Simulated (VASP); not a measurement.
# AlOs (Pm-3m) in VASP: phonons with r2SCAN

Aim: the phonons of AlOs with r2SCAN.

All numbers are computed with VASP 6.6.1; they aren't measurements. Logs are shortened: lines on timing, memory, paths and dates and some standing lists are left out, and cuts for length are marked.

### 1 The cell of the first run

Symmetry: Pm-3m, No. 221, cubic system. Conventional cell: a = 2.999 Å, b = 2.999 Å, c = 2.999 Å, α = 90.00°, β = 90.00°, γ = 90.00°. Al (site symmetry m-3m) has 8 Os at 2.60 Å and 6 Al at 3.00 Å within 3.4 Å. Within 3.4 Å of Os (site symmetry m-3m) lie 8 Al at 2.60 Å and 6 Os at 3.00 Å.

### 2 Phonons, r2SCAN

File INCAR:

```
SYSTEM = AlOs
PREC = Accurate
ENCUT = 520
EDIFF = 1E-8
ISMEAR = -1
SIGMA = 0.15
LREAL = .False.
LASPH = .True.
NELM = 80
ALGO = Normal
ISIF = 2
LWAVE = .False.
LCHARG = .True.
METAGGA = R2SCAN
LMIXTAU = .True.
IBRION = 6
NFREE = 2
POTIM = 0.015
NSW = 1
```

File KPOINTS:

```
regular mesh
0
Gamma
  14 14 14
  0 0 0
```

File POSCAR:

```
AlOs
1.0
    2.9985456819      0.0000000000      0.0000000000
    0.0000000000      2.9985456819      0.0000000000
    0.0000000000      0.0000000000      2.9985456819
Al Os
1 1
Direct
    0.0000000000      0.0000000000      0.0000000000
    0.5000000000      0.5000000000      0.5000000000
```

Potentials or basis: VASP PAW PBE potentials, release 64 (Al, Os).

Started as:

```sh
$ cat potpaw_PBE.64/Al/POTCAR potpaw_PBE.64/Os/POTCAR > POTCAR
$ mpirun -np 1 vasp_std > vasp.out
```

OUTCAR:

```text
SYSTEM = AlOs
   PREC = Accurate
   ENCUT = 520
   EDIFF = 1E-8
   ISMEAR = -1
   LREAL = .False.
   LASPH = .True.
   NELM = 80
   ISIF = 2
   METAGGA = R2SCAN
   IBRION = 6
   NFREE = 2
   POTIM = 0.015
   NSW = 1

 ion  position               nearest neighbor table
   1  0.000  0.000  0.000-   2 2.60   2 2.60   2 2.60   2 2.60   2 2.60   2 2.60   2 2.60   2 2.60

   2  0.500  0.500  0.500-   1 2.60   1 2.60   1 2.60   1 2.60   1 2.60   1 2.60   1 2.60   1 2.60

  LATTYP: Found a simple cubic cell.
 ALAT       =     2.9985456819

  Lattice vectors:

 A1 = (   2.9985456819,   0.0000000000,   0.0000000000)
 A2 = (   0.0000000000,   2.9985456819,   0.0000000000)
 A3 = (   0.0000000000,   0.0000000000,   2.9985456819)

Analysis of symmetry for initial positions (statically):
=====================================================================
 Subroutine PRICEL returns:
 Original cell was already a primitive cell.

 Routine SETGRP: Setting up the symmetry group for a
 simple cubic supercell.

 Subroutine GETGRP returns: Found 48 space group operations
 (whereof 48 operations were pure point group operations)
 out of a pool of 48 trial point group operations.

The static configuration has the point symmetry O_h .

Analysis of symmetry for dynamics (positions and initial velocities):
=====================================================================
 Subroutine PRICEL returns:
 Original cell was already a primitive cell.

 Routine SETGRP: Setting up the symmetry group for a
 simple cubic supercell.

 Subroutine GETGRP returns: Found 48 space group operations
 (whereof 48 operations were pure point group operations)
 out of a pool of 48 trial point group operations.

The dynamic configuration has the point symmetry O_h .

 Subroutine INISYM returns: Found 48 space group operations
 (whereof 48 operations are pure point group operations),
 and found     1 'primitive' translations

----------------------------------------------------------------------------------------

                                     Primitive cell

  volume of cell :      26.9608

  direct lattice vectors                    reciprocal lattice vectors
     2.998545682  0.000000000  0.000000000     0.333495003  0.000000000  0.000000000
     0.000000000  2.998545682  0.000000000     0.000000000  0.333495003  0.000000000
     0.000000000  0.000000000  2.998545682     0.000000000  0.000000000  0.333495003

  length of vectors
     2.998545682  2.998545682  2.998545682     0.333495003  0.333495003  0.333495003

  position of ions in fractional coordinates (direct lattice)
     0.000000000  0.000000000  0.000000000
     0.500000000  0.500000000  0.500000000

  ion indices of the primitive-cell ions
   primitive index   ion index
                 1           1
                 2           2

----------------------------------------------------------------------------------------

 KPOINTS: regular mesh

Automatic generation of k-mesh.
 Grid dimensions read from file:
 generate k-points for:   14   14   14

 Generating k-lattice:

  Cartesian coordinates                     Fractional coordinates (reciprocal lattice)
     0.023821072  0.000000000  0.000000000     0.071428571  0.000000000  0.000000000
     0.000000000  0.023821072  0.000000000     0.000000000  0.071428571  0.000000000
     0.000000000  0.000000000  0.023821072     0.000000000  0.000000000  0.071428571

  Length of vectors
     0.023821072  0.023821072  0.023821072

  Shift w.r.t. Gamma in fractional coordinates (k-lattice)
     0.000000000  0.000000000  0.000000000

 Subroutine IBZKPT returns following result:
[... 50 lines left out ...]
   LREAL  =      F    real-space projection
   EDIFFG = 0.1E-06   stopping-criterion for IOM
   NSW    =     61    number of steps for IOM
   IBRION =      6    ionic relax: 0-MD 1-quasi-New 2-CG
   NFREE  =      2    steps in history (QN), initial steepest desc. (CG)
   ISIF   =      2    stress and relaxation
   ISYM   =      2    0-nonsym 1-usesym 2-fastsym
   POTIM  = 0.0150    time-step for ionic-motion
   TEBEG  =    0.0;   TEEND  =   0.0 temperature during run
   PSTRESS=    0.0 pullay stress
   NELECT =      11.0000    total number of electrons
   NUPDOWN=      -1.0000    fix difference up-down
   EMIN   =  10.00;   EMAX   =-10.00  energy-range for DOS
   EFERMI =   0.00;   METHOD = LEGACY
   ISMEAR =    -1;   SIGMA  =   0.15  broadening in eV -4-tet -1-fermi 0-gaus
   EFERMI_NEDOS =   21; number of points for ismear=-14 and -15
   IALGO  =     38    algorithm
   IMIX   =      4    mixing-type and parameters
     AMIX     =   0.40;   BMIX     =  1.00
     AMIX_MAG =   1.60;   BMIX_MAG =  1.00
  volume/ion in A,a.u.               =      13.48        90.97
  Fermi-wavevector in a.u.,A,eV,Ry     =   1.214213  2.294531 20.059265  1.474314
  Thomas-Fermi vector in A             =   2.349641
   LORBIT       =      0    0 simple, 1 ext, 2 COOP (PROOUT), +10 PAW based schemes
   METAGGA = R2SCAN    functional components
   LHFCALC =     F    Hartree Fock is set to
   AEXX    =    0.0000 exact exchange contribution
   IVDW    =     0    specifies the selected vdW correction
   LEPSILON=     F    determine dielectric tensor
   LRPA    =     F    only Hartree local field effects (RPA)
 finite differences with symmetry
 non-spin polarized calculation
  energy-cutoff  :      520.00
  volume of cell :       26.96
 maximum number of plane-waves:       740
 NGX is ok and might be reduce to    24
   NGX = 11   NGY = 11   NGZ = 11

--------------------------------------- Ionic step        1  -------------------------------------------

 number of electron      11.0000001 magnetization

 Free energy of the ion-electron system (eV)
  ---------------------------------------------------
  ext. energy  EPLUGINS =         0.00000000
  ---------------------------------------------------
  free energy    TOTEN  =       -60.74096329 eV

  energy without entropy =      -60.64637786  energy(sigma->0) =      -60.69367057

------------------------ aborting loop because EDIFF is reached ----------------------------------------

  FORCE on cell =-STRESS in cart. coord.  units (eV):
  Direction    XX          YY          ZZ          XY          YZ          ZX
  --------------------------------------------------------------------------------------
  -------------------------------------------------------------------------------------
  Total        0.0350606      0.0350606      0.0350606      0.0000000      0.0000000     -0.0000000
  in kB        2.0835197      2.0835197      2.0835197      0.0000000      0.0000000     -0.0000000
  external PRESSURE =       2.0835197 kB  Pullay stress =       0.0000000 kB
[... 131 lines left out ...]
--------------------------------------- Ionic step        5  -------------------------------------------

 number of electron      11.0000001 magnetization

 Free energy of the ion-electron system (eV)
  ---------------------------------------------------
  ext. energy  EPLUGINS =         0.00000000
  ---------------------------------------------------
  free energy    TOTEN  =       -60.73989498 eV

  energy without entropy =      -60.64530412  energy(sigma->0) =      -60.69259955

 E-fermi :   8.8332     XC(G=0): -13.6863

 val. band max:        8.8330341079   @ k =   0.3571   0.5000   0.5000
 cond. band min:       8.8353917993   @ k =   0.2143   0.5000   0.2143
 fundamental gap:      0.0023576915
 Fermi energy:         8.8331879918

 k-point     1 :       0.0000    0.0000    0.0000
  band No.  band energies     occupation
      1      -2.6505      2.00000
      2       4.5239      2.00000
      3       4.5241      2.00000
      4       9.2306      0.13206
      5       9.2310      0.13175
      6       9.2310      0.13175
      7      14.8407      0.00000
      8      14.8407      0.00000
      9      14.8408      0.00000
[... 265 lines left out ...]
 k-point    24 :       0.3571    0.2143    0.0000
  band No.  band energies     occupation
      1       0.6324      2.00000
      2       3.9313      2.00000
      3       5.7218      2.00000
      4       6.8008      2.00000
      5       7.4072      1.99985
      6       8.5136      1.78762
      7      11.9347      0.00000
      8      15.3472      0.00000
      9      17.9548      0.00000

 [... further k-points ...]
[... 5 lines left out ...]
  --------------------------------------------------------------------------------------
  -------------------------------------------------------------------------------------
  Total        0.0363118      0.0400254      0.0400254      0.0000000     -0.0000000      0.0000000
  in kB        2.1578753      2.3785628      2.3785628      0.0000000     -0.0000000      0.0000000
  external PRESSURE =       2.3050003 kB  Pullay stress =       0.0000000 kB
[... 17 lines left out ...]
  FREE ENERGIE OF THE ION-ELECTRON SYSTEM (eV)
  ---------------------------------------------------
  free  energy   TOTEN  =       -60.7398949811 eV

  energy  without entropy=      -60.6453041180  energy(sigma->0) =      -60.69259955

 INTERNAL STRAIN TENSORS FROM DISPLACED ATOMS
 ============================================

 INTERNAL STRAIN TENSOR FOR ION    1 for displacements in x,y,z  (eV/Angst):
          X           Y           Z          XY          YZ          ZX
  --------------------------------------------------------------------------------
  x     0.00000     0.00000     0.00000     0.00000     0.00000     0.00000
  y     0.00000     0.00000     0.00000     0.00000     0.00000     0.00000
  z     0.00000     0.00000     0.00000     0.00000     0.00000     0.00000

 INTERNAL STRAIN TENSOR FOR ION    2 for displacements in x,y,z  (eV/Angst):
          X           Y           Z          XY          YZ          ZX
  --------------------------------------------------------------------------------
  x     0.00000     0.00000     0.00000     0.00000     0.00000     0.00000
  y     0.00000     0.00000     0.00000     0.00000     0.00000     0.00000
  z     0.00000     0.00000     0.00000     0.00000     0.00000     0.00000

 Eigenvectors and eigenvalues of the dynamical matrix
 ----------------------------------------------------

   1 f  =    9.893457 THz    62.162425 2PiTHz  330.010212 cm-1    40.916033 meV
             X         Y         Z           dx          dy          dz
      0.000000  0.000000  0.000000    -0.000000    0.935655    0.000000
      1.499273  1.499273  1.499273    -0.000000   -0.352917    0.000000
[... 21 lines left out ...]
   6 f/i=    0.004763 THz     0.029930 2PiTHz    0.158892 cm-1     0.019700 meV
             X         Y         Z           dx          dy          dz
      0.000000  0.000000  0.000000     0.352917    0.000000   -0.000000
      1.499273  1.499273  1.499273     0.935655   -0.000000    0.000000

 ELASTIC MODULI CONTR FROM IONIC RELAXATION (kBar)
 Direction    XX          YY          ZZ          XY          YZ          ZX
 --------------------------------------------------------------------------------
 XX           0.0000      0.0000      0.0000      0.0000      0.0000      0.0000
 YY           0.0000      0.0000      0.0000      0.0000      0.0000      0.0000
 ZZ           0.0000      0.0000      0.0000      0.0000      0.0000      0.0000
 XY           0.0000      0.0000      0.0000      0.0000      0.0000      0.0000
 YZ           0.0000      0.0000      0.0000      0.0000      0.0000      0.0000
 ZX           0.0000      0.0000      0.0000      0.0000      0.0000      0.0000
 --------------------------------------------------------------------------------
```

It took 4.7 min on 1 thread of Intel Xeon 6975P-C (Granite Rapids), shared host; peak memory 0.28 GiB.

Results:

```
Highest phonon frequency at Γ : 330 cm⁻¹
```

Phonon frequencies in cm⁻¹ (negative: imaginary):
| q point | frequencies |
| --- | --- |
| (0.000, 0.000, 0.000) | 0 0 0 330 330 330 |

Caveat: the PAW data sets were made with another functional, which shifts forces and pressure a little; spin-orbit coupling is left out, which moves the levels of the heavy elements.
